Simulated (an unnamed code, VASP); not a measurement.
# AlN in two plane-wave programs, part 2 of 2

Wanted: the spread between two codes on one cell, functional and k mesh. The cell is taken from a series of runs on this material, whose earlier steps may have relaxed, scaled, displaced or heated it; both programs get it as it stands.

VASP 6.6.1 and the unnamed code.

So far: Set-up; VASP: zone-centre phonons, PBE.

## Step 3: unnamed code: zone-centre phonons, PBE

Level of this step: the unnamed code beside VASP: Kohn-Sham DFT, plane waves, PBE (unnamed code).

The unnamed code runs on its PAW soft_1 files.

The same cell, functional and mesh now go to the unnamed code, which takes its cutoff from its data sets.

The input, input.yaml:

```yaml
crystal:
  lattice:
    - [0.0, 2.1352204783, 2.2663038473]
    - [2.1352204783, 0.0, 2.2663038473]
    - [2.1352204783, 2.1352204783, 0.0]
  atoms:
    - { symbol: "N", position: [0.25, 0.25, 0.25] }
    - { symbol: Al, position: [0.0, 0.0, 0.0] }
kpoints:
  mp_grid: { grid: [12, 12, 12] }
hamiltonian:
  xc: pbe
  pseudopotentials: { kind: paw, paw: { folder: soft_1 } }
scf:
  occupations: { method: fixed }
output:
  eigenvalues: true
phonons:
  method: dfpt
  dielectric: true
  rigid_motions: translations
```

The run is started by

```bash
$ dft run input.yaml --threads 4 --pin off --max-ram 10240MiB --backend cpu --events-out ev --progress --plain --runs-dir out
```

Numbers of over 12 decimals in the logs are rounded to 6 here.

What it wrote:

```text
Engine: dft, aarch64-unknown-linux-gnu
Pseudopotentials: kind: paw
Pseudopotential: N, paw, valence charge 5, recommended cutoff 420 eV (normal), soft_1/N.paw
Pseudopotential: Al, paw, valence charge 3, recommended cutoff 420 eV (normal), soft_1/Al.paw
Functional definition: PBE
  parameter kappa = 0.804
  parameter beta = 0.066725
  exchange = pbe_x(kappa = kappa, mu = beta*pi^2/3)
  correlation = pbe_c(beta = beta)
Crystal: 2 atoms, lattice volume = 20.665 Å³
Basis set: ecut = 420 eV, 403 PW (Γ), exchange–correlation on 48×48×48 points (8 copies of the dense FFT grid, shifted against one another)
Bands: 8, of which v1, the nominal top of the filled ones, is band 4 counted from 1 (3 counted from 0)
Symmetry: 8 space group operations
k-points: 868 of 1728 (irreducible under 1 space group operation, time reversal used)
Non-local potential: N, projectors of the file, l = 0: 2, l = 1: 2, l = 2: 1
Non-local potential: Al, projectors of the file, l = 0: 2, l = 1: 2, l = 2: 1
PAW form: soft (Blöchl's): semilocal exchange-correlation on the pseudo side does not see the compensation charge
PAW one-centre angular grid: N, 110 points (default); XC on 64 Gauss nodes
PAW one-centre angular grid: Al, 110 points (default); XC on 64 Gauss nodes
Initial density: superposition of atomic densities (chi_scale 0.1, normalization cell, long waves kept (reshape's long-wave potential 0.00 eV rms))
Initial wavefunctions: pseudopotential atomic-orbital guess
Functional: x = pbe(κ = 0.804, μ = 0.219515), c = pbe(β = 0.066725)
SCF iter   1: F=—  HF=-925.644458 eV  |F-HF|=—  |Δ(HF+E_count)|=         —  Δρ=1.40e-1  dr2=4.96e0  ethr=3.10e-3  ⟨swp⟩=4.0  Hψ=44804  notcnv=0  defer=99
preconditioner: auto → none  [insulator: Δε(μ)=5.415 eV  Ē_g=16.632 eV  n_scr=0 (ndim 8)  ℏωp=23.1 eV  f_vac=0.000  ε∞_Penn≈2.9]
SCF iter   2: F=—  HF=-924.396937 eV  |F-HF|=—  |Δ(HF+E_count)|=    1.25e0  Δρ=7.76e-2  dr2=7.42e-1  ethr=3.10e-3  ⟨swp⟩=2.7  Hψ=21629  notcnv=0  defer=1284
SCF iter   3: F=—  HF=-924.188189 eV  |F-HF|=—  |Δ(HF+E_count)|=   2.09e-1  Δρ=2.34e-2  dr2=5.67e-2  ethr=3.10e-3  ⟨swp⟩=2.4  Hψ=15302  notcnv=0  defer=1552
SCF iter   4: F=—  HF=-924.180986 eV  |F-HF|=—  |Δ(HF+E_count)|=   7.20e-3  Δρ=1.26e-3  dr2=1.53e-4  ethr=7.09e-4  ⟨swp⟩=2.0  Hψ=9827  notcnv=0  defer=1733
SCF iter   5: F=—  HF=-924.180938 eV  |F-HF|=—  |Δ(HF+E_count)|=   4.71e-5  Δρ=3.94e-4  dr2=7.99e-6  ethr=1.91e-6  ⟨swp⟩=2.7  Hψ=10928  notcnv=0  defer=1733
SCF iter   6: F=—  HF=-924.180941 eV  |F-HF|=—  |Δ(HF+E_count)|=   2.17e-6  Δρ=2.84e-5  dr2=9.74e-8  ethr=9.99e-8  ⟨swp⟩=2.0  Hψ=9981  notcnv=0  defer=88
SCF iter   7: F=—  HF=-924.180941 eV  |F-HF|=—  |Δ(HF+E_count)|=   5.02e-7  Δρ=4.15e-6  dr2=2.01e-9  ethr=1.22e-9  ⟨swp⟩=2.3  Hψ=10689  notcnv=0  defer=32
SCF iter   8: F=-924.180941 eV  HF=-924.180941 eV  |F-HF|=1.71e-12  |Δ(HF+E_count)|=   3.54e-9  Δρ=2.23e-7  dr2=6.35e-12  ethr=1.25e-12  ⟨swp⟩=6.9  Hψ=38355  notcnv=0
SCF 1 converged in 8 iterations: F = -924.180941 eV  dr2 = 6.35e-12
  greatest PAW one-centre occupation: 0.790 electrons in one spin orbital (limit 2), on the N atom at site 0 (counted from 0), in its partial waves of l = 0
NSCF: frozen V_eff on 3 k-points
DFPT response loops at Γ: preconditioner auto → none (the input reference at scf.mixing.eps_inf says where Resta's filter doesn't serve); β = 0.50; Broyden in place of MSR1
SCF converged after 8 iterations
Free energy (F): -924.180941 eV
Harris-Foulkes:  -924.180941 eV  (|F-HF|=1.71e-12)
Internal energy: -924.180941 eV  (E = F + TS)
E sigma→0 (E₀):  -924.180941 eV
Fermi energy:    7.178417 eV
--- Per-component energies (eV) ---
  E_band       = 15.994525
  E_kinetic    = 157.023394
  E_local      = -208.065120  (includes V_loc(G=0)·N_el)
  E_nonlocal   = 44.715143
  E_hartree    = 76.810237
  E_xc         = -99.157102
  E_vxc        = -107.120729  (∫ρ·V_xc dr)
  E_paw        = -597.953353  (= ΣΔE_a)
  E_vpaw       = -24.179461  (= ΣTr[D̂ρ^β])
  E_aug_tail   = 0.000854  (compensation charges beyond the density's cutoff)
  E_ewald      = -297.554995
  E_smearing   = -0.000000  (= −TS)
  E_closure    = 0.000000  (closes the sum)
  Σ components = -924.180941   (vs F -924.180941, Δ=0.00e0)
--- Band table (eV; the first three rows and the last of 868) ---
  k-point 0: bands = ["-7.9538", "6.8779", "7.1584", "7.1584", "11.2994", "19.7113", "19.7113", "19.7543"]
  k-point 1: bands = ["-7.8508", "6.4487", "6.9470", "7.1345", "11.7868", "19.3571", "19.8386", "19.8631"]
  k-point 2: bands = ["-7.5524", "5.2048", "6.7930", "7.0711", "12.7259", "18.6146", "19.7756", "20.0528"]
  k-point 867: bands = ["-5.8818", "1.1840", "6.3149", "6.8433", "14.3492", "16.9794", "17.9271", "18.8177"]
--- Phonons (Γ-DFPT): 4 representative perturbations + reference, on 868 of 1728 k-points (Σ response iterations 12) ---
  k mesh reduced under 1 symmetry operation, with k and −k counted as one. Each operation leaves every solved perturbation unchanged. A smaller set is not considered because the run solves the response to a homogeneous field
  ASR residual: 9.945e-5 → 0.000e0 eV/Å²; symmetrization residual: 1.457e-6 eV/Å²
  ASR residual per site (eV/Å²): 9.95e-5 5.13e-5
  Γ frequencies (cm⁻¹): 0.00 0.00 0.00 651.61 651.61 680.75
  ε∞ (high-frequency dielectric tensor):
        4.589363    -0.000000    -0.000000
        0.000000     4.589363    -0.000000
       -0.000000     0.000000     4.571832
  ε⁰ (static dielectric tensor: ions relaxed, cell fixed):
        8.505055    -0.000000    -0.000000
        0.000000     8.505055    -0.000000
       -0.000000     0.000000     8.286263
  ε⁰ − ε∞ (ionic part):
        3.915692     0.000000    -0.000000
        0.000000     3.915692     0.000000
       -0.000000     0.000000     3.714431
  softest optical mode at Γ: 651.61 cm⁻¹; the repairs (sum rule, projections) moved no ω² at Γ by more than (1.45 cm⁻¹)²
  Born effective charges Z* (e; rows j = field, columns β = displacement):
    site 0:
        -2.53731   -0.00000    0.00000
         0.00000   -2.53731   -0.00000
        -0.00000    0.00000   -2.58176
    site 1:
         2.53731    0.00000   -0.00000
        -0.00000    2.53731    0.00000
         0.00000   -0.00000    2.58176
  Z* charge neutrality: 5.296e-6 e pre-enforcement
  k-mesh period / interband length: 36.2 Å / 1.76 Å = 20.63 at k = (0.0000, 0.0000, 0.0000), direct gap 4.141 eV — 14 or more, which is no proof of convergence
  optical modes at Γ without the LO–TO term, one row a degenerate level:
      ω (cm⁻¹)  modes    IR ((D/Å)²/amu)
        651.61      2            32.2174
        680.75      1            16.6780
  optical modes at Γ + LO–TO along q̂ = [1.0000, 0.0000, 0.0000]:
      ω (cm⁻¹)  modes    IR ((D/Å)²/amu)
        651.61      1            16.1087
        680.75      1            16.6780
        887.06      1            16.1087
  optical modes at Γ + LO–TO along q̂ = [0.0000, 1.0000, 0.0000]:
      ω (cm⁻¹)  modes    IR ((D/Å)²/amu)
        651.61      1            16.1087
        680.75      1            16.6780
        887.06      1            16.1087
  optical modes at Γ + LO–TO along q̂ = [0.0000, 0.0000, 1.0000]:
      ω (cm⁻¹)  modes    IR ((D/Å)²/amu)
        651.61      2            32.2174
        916.48      1            16.6780
```

It took 18 s on 4 threads of Arm Neoverse V2, shared host; peak memory 0.74 GiB.

In the SCF lines HF is the Harris–Foulkes energy and dr2 the Hartree energy of the density residual, in eV; the loop may stop once dr2 is under the threshold and the program's other checks hold. Hψ counts applications of the Hamiltonian.

## Step 4: Side by side

Known differences besides the potentials themselves: fixed occupations in the unnamed code, narrow Gaussian smearing in VASP; the cutoff is 420 eV in the unnamed code and 600 eV in VASP. Total energies have different zeros and are not compared.

The two programs side by side:

```
                                     quantity  unnamed  VASP  difference
                                        ε∞ xx    4.59   4.59     +0.07 %
                                        ε∞ yy    4.59   4.59     +0.07 %
                                        ε∞ zz    4.57   4.57     +0.10 %
 Born charge of N1 (mean of the diagonal) (e)   -2.55  -2.54       -0.01
Born charge of Al2 (mean of the diagonal) (e)    2.55   2.54       +0.01
                   optical mode 1 to 2 (cm⁻¹)   651.6  652.6     -0.15 %
                        optical mode 3 (cm⁻¹)   680.8  681.7     -0.13 %
```

Modes are paired by rising frequency, not by their patterns, so a pair may set unlike modes beside each other; they are those without the splitting of longitudinal modes.

## Step 5: Results

```
r.m.s. difference of the optical zone-centre modes, each program's sorted by frequency (zone-centre phonons, PBE) : 0.97 cm⁻¹
```

What this shows: The r.m.s. difference of the optical zone-centre modes, each program's sorted by frequency is 0.97 cm⁻¹ (zone-centre phonons, PBE). Such differences can come from data sets, numerical settings and the points named under the comparisons, not from the functional's error against experiment.

[Lines on the potential files, build, host, timing and source positions are cut from VASP's logs without a mark.]

[Logs are printed without paths, hosts, clocks, repeated set-up lines and the standing remarks that a program may print on its own settings, such as how far it seeks lower states.]

[Hosts, paths, dates, database ids (printed as entryN), source tags and the programs' standing remarks are cut or masked in the printed files.]

[VASP runs that did not converge can be left out without a line of their own.]
